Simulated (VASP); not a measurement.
# SrTl (P4/mmm) in VASP: notebook

The runs below take SrTl through single point, with r2SCAN.

Program: VASP 6.6.1. These are calculated values, not measurements. Logs are shortened: lines on timing, memory, paths and dates and some standing lists are left out, and cuts for length are marked.

## (1) The cell of the first run

It takes space group P4/mmm (No. 123, tetragonal). The conventional cell has a = 3.830 Å, b = 3.830 Å, c = 4.133 Å, α = 90.00°, β = 90.00°, γ = 90.00°. Within 4.5 Å of Sr (site symmetry 4/mmm) lie 8 Tl at 3.41 Å and 6 Sr at 3.83 to 4.13 Å. Tl (site symmetry 4/mmm) has 8 Sr at 3.41 Å and 6 Tl at 3.83 to 4.13 Å within 4.5 Å.

## (2) Single point, r2SCAN (strain -0.050 along x and y, +0.025 along z)

Contents of POSCAR:

```
SrTl
1.0
    3.8304000000      0.0000000000      0.0000000000
    0.0000000000      3.8304000000      0.0000000000
    0.0000000000      0.0000000000      4.1328000000
Sr Tl
1 1
Direct
    0.0000000000      0.0000000000      0.0000000000
    0.5000000000      0.5000000000      0.5000000000
```

Contents of INCAR.step1:

```
SYSTEM = SrTl
PREC     = Accurate       ! precision mode
ENCUT    = 520            ! plane-wave cutoff, eV
ISMEAR   = 0              ! smearing method
SIGMA    = 0.15           ! smearing width, eV
LREAL    = .FALSE.        ! projectors in reciprocal space
LASPH    = .TRUE.         ! aspherical terms in the spheres
NELM     = 80             ! most SCF steps
NBANDS   = 18             ! bands
GGA      = PE             ! functional
ALGO     = Normal         ! electronic algorithm
EDIFF    = 1E-4           ! SCF threshold, eV
LWAVE    = .TRUE.         ! write WAVECAR
LCHARG   = .FALSE.        ! write CHGCAR
```

Contents of INCAR.step2:

```
SYSTEM = SrTl
PREC     = Accurate       ! precision mode
ENCUT    = 520            ! plane-wave cutoff, eV
EDIFF    = 1E-6           ! SCF threshold, eV
ISMEAR   = 0              ! smearing method
SIGMA    = 0.15           ! smearing width, eV
LREAL    = .FALSE.        ! projectors in reciprocal space
LASPH    = .TRUE.         ! aspherical terms in the spheres
NELM     = 80             ! most SCF steps
ALGO     = Normal         ! electronic algorithm
ISIF     = 2              ! what is computed and relaxed
LWAVE    = .FALSE.        ! write WAVECAR
LCHARG   = .FALSE.        ! write CHGCAR
METAGGA  = R2SCAN         ! meta-GGA
LMIXTAU  = .TRUE.       
NBANDS   = 18             ! bands
ISTART   = 1
```

Contents of KPOINTS:

```
Automatic mesh
0
G
  12 12 12
  0 0 0
```

Potentials or basis: VASP PAW PBE potentials, release 64 (Sr_sv, Tl_d).

Command:

```bash
$ cat potpaw_PBE.64/Sr_sv/POTCAR potpaw_PBE.64/Tl_d/POTCAR > POTCAR
$ cp INCAR.step1 INCAR
$ mpirun -np 1 vasp_std > vasp.out
$ cp INCAR.step2 INCAR
$ mpirun -np 1 vasp_std > vasp.out
```

OUTCAR:

```text
SYSTEM = SrTl
   PREC = Accurate
   ENCUT = 520
   EDIFF = 1E-6
   ISMEAR = 0
   LREAL = .FALSE.
   LASPH = .TRUE.
   NELM = 80
   ISIF = 2
   METAGGA = R2SCAN
   ISTART = 1

 ion  position               nearest neighbor table
   1  0.000  0.000  0.000-   2 3.41   2 3.41   2 3.41   2 3.41   2 3.41   2 3.41   2 3.41   2 3.41

   2  0.500  0.500  0.500-   1 3.41   1 3.41   1 3.41   1 3.41   1 3.41   1 3.41   1 3.41   1 3.41

  LATTYP: Found a simple tetragonal cell.
 ALAT       =     3.8304000000
 C/A-ratio  =     1.0789473684

  Lattice vectors:

 A1 = (   3.8304000000,   0.0000000000,   0.0000000000)
 A2 = (   0.0000000000,   3.8304000000,   0.0000000000)
 A3 = (   0.0000000000,   0.0000000000,   4.1328000000)

Analysis of symmetry for initial positions (statically):
=====================================================================
 Subroutine PRICEL returns:
 Original cell was already a primitive cell.

 Routine SETGRP: Setting up the symmetry group for a
 simple tetragonal supercell.

 Subroutine GETGRP returns: Found 16 space group operations
 (whereof 16 operations were pure point group operations)
 out of a pool of 16 trial point group operations.

The static configuration has the point symmetry D_4h.

Analysis of symmetry for dynamics (positions and initial velocities):
=====================================================================
 Subroutine PRICEL returns:
 Original cell was already a primitive cell.

 Routine SETGRP: Setting up the symmetry group for a
 simple tetragonal supercell.

 Subroutine GETGRP returns: Found 16 space group operations
 (whereof 16 operations were pure point group operations)
 out of a pool of 16 trial point group operations.

The dynamic configuration has the point symmetry D_4h.

 Subroutine INISYM returns: Found 16 space group operations
 (whereof 16 operations are pure point group operations),
 and found     1 'primitive' translations

----------------------------------------------------------------------------------------

                                     Primitive cell

  volume of cell :      60.6363

  direct lattice vectors                    reciprocal lattice vectors
     3.830400000  0.000000000  0.000000000     0.261069340  0.000000000  0.000000000
     0.000000000  3.830400000  0.000000000     0.000000000  0.261069340  0.000000000
     0.000000000  0.000000000  4.132800000     0.000000000  0.000000000  0.241966705

  length of vectors
     3.830400000  3.830400000  4.132800000     0.261069340  0.261069340  0.241966705

  position of ions in fractional coordinates (direct lattice)
     0.000000000  0.000000000  0.000000000
[... 79 lines left out ...]
   LREAL  =      F    real-space projection
   EDIFFG = 0.1E-04   stopping-criterion for IOM
   NSW    =      0    number of steps for IOM
   IBRION =     -1    ionic relax: 0-MD 1-quasi-New 2-CG
   NFREE  =      0    steps in history (QN), initial steepest desc. (CG)
   ISIF   =      2    stress and relaxation
   ISYM   =      2    0-nonsym 1-usesym 2-fastsym
   POTIM  = 0.5000    time-step for ionic-motion
   TEBEG  =    0.0;   TEEND  =   0.0 temperature during run
   PSTRESS=    0.0 pullay stress
   NELECT =      23.0000    total number of electrons
   NUPDOWN=      -1.0000    fix difference up-down
   EMIN   =  10.00;   EMAX   =-10.00  energy-range for DOS
   EFERMI =   0.00;   METHOD = LEGACY
   ISMEAR =     0;   SIGMA  =   0.15  broadening in eV -4-tet -1-fermi 0-gaus
   EFERMI_NEDOS =   21; number of points for ismear=-14 and -15
   IALGO  =     38    algorithm
   IMIX   =      4    mixing-type and parameters
     AMIX     =   0.40;   BMIX     =  1.00
     AMIX_MAG =   1.60;   BMIX_MAG =  1.00
  volume/ion in A,a.u.               =      30.32       204.60
  Fermi-wavevector in a.u.,A,eV,Ry     =   1.185059  2.239436 19.107537  1.404364
  Thomas-Fermi vector in A             =   2.321260
   LORBIT       =      0    0 simple, 1 ext, 2 COOP (PROOUT), +10 PAW based schemes
   METAGGA = R2SCAN    functional components
   LHFCALC =     F    Hartree Fock is set to
   AEXX    =    0.0000 exact exchange contribution
   IVDW    =     0    specifies the selected vdW correction
   LEPSILON=     F    determine dielectric tensor
   LRPA    =     F    only Hartree local field effects (RPA)
 non-spin polarized calculation
 Gauss-broadening in eV      SIGMA  =   0.15
  energy-cutoff  :      520.00
  volume of cell :       60.64
 maximum number of plane-waves:      1664
   NGX = 15   NGY = 15   NGZ = 15

 number of electron      22.9999991 magnetization

 Free energy of the ion-electron system (eV)
  ---------------------------------------------------
  ext. energy  EPLUGINS =         0.00000000
  ---------------------------------------------------
  free energy    TOTEN  =       -69.23232263 eV

  energy without entropy =      -69.22066731  energy(sigma->0) =      -69.22649497

 E-fermi :   5.0182     XC(G=0): -10.2758

 val. band max:        5.0013841404   @ k =   0.5000   0.0833   0.2500
 cond. band min:       5.0474379348   @ k =   0.5000   0.2500   0.1667
 fundamental gap:      0.0460537944
 Fermi energy:         5.0182168084

 k-point     1 :       0.0000    0.0000    0.0000
  band No.  band energies     occupation
      1     -32.1228      2.00000
      2     -13.4933      2.00000
      3     -13.4352      2.00000
      4     -13.4352      2.00000
      5      -7.0750      2.00000
      6      -7.0265      2.00000
[... 481 lines left out ...]
      5      -7.0022      2.00000
      6      -6.9572      2.00000
[... 10 lines left out ...]
     17      11.3007      0.00000
     18      11.5780      0.00000

 [... further k-points ...]

------------------------ aborting loop because EDIFF is reached ----------------------------------------

  FORCE on cell =-STRESS in cart. coord.  units (eV):
  Direction    XX          YY          ZZ          XY          YZ          ZX
  --------------------------------------------------------------------------------------
  -------------------------------------------------------------------------------------
  Total        1.6801219      1.6801219      1.0961196      0.0000000      0.0000000      0.0000000
  in kB       44.3934319     44.3934319     28.9624876      0.0000000      0.0000000      0.0000000
  external PRESSURE =      39.2497838 kB  Pullay stress =       0.0000000 kB

 VOLUME and BASIS-vectors are now :
 -----------------------------------------------------------------------------
  energy-cutoff  :      520.00
  volume of cell :       60.64
      direct lattice vectors                 reciprocal lattice vectors
     3.830400000  0.000000000  0.000000000     0.261069340  0.000000000  0.000000000
     0.000000000  3.830400000  0.000000000     0.000000000  0.261069340  0.000000000
     0.000000000  0.000000000  4.132800000     0.000000000  0.000000000  0.241966705

 POSITION                                       TOTAL-FORCE (eV/Angst)
 -----------------------------------------------------------------------------------
      0.00000      0.00000      0.00000         0.000000      0.000000      0.000000
      1.91520      1.91520      2.06640         0.000000      0.000000      0.000000
 -----------------------------------------------------------------------------------
    total drift:                                0.000000      0.000000      0.000000

  FREE ENERGIE OF THE ION-ELECTRON SYSTEM (eV)
  ---------------------------------------------------
  free  energy   TOTEN  =       -69.2323226297 eV

  energy  without entropy=      -69.2206673105  energy(sigma->0) =      -69.22649497
```

Wall time 13 min (1 thread of Intel Xeon 8259CL, shared host); peak memory 0.34 GiB.

Results:

```
Free energy            : -69.2323 eV
Pressure               : 3.9 GPa
Band gap on the k mesh : zero (an odd number of electrons rules out a gap without spin polarisation)
```

Stress tensor (GPa, compression positive):
```
4.44 0.00 0.00
0.00 4.44 0.00
0.00 0.00 2.90
```

Caveat: the cell differs from its parent crystal (strain -0.050 along x and y, +0.025 along z); the cell stands under pressure; the PAW data sets were made with another functional, which shifts forces and pressure a little; spin-orbit coupling is left out, which moves the levels of the heavy elements.

(Part 1 of 2 ends here.)

The gap in the log of VASP goes by the Fermi energy; the results here count the filled bands.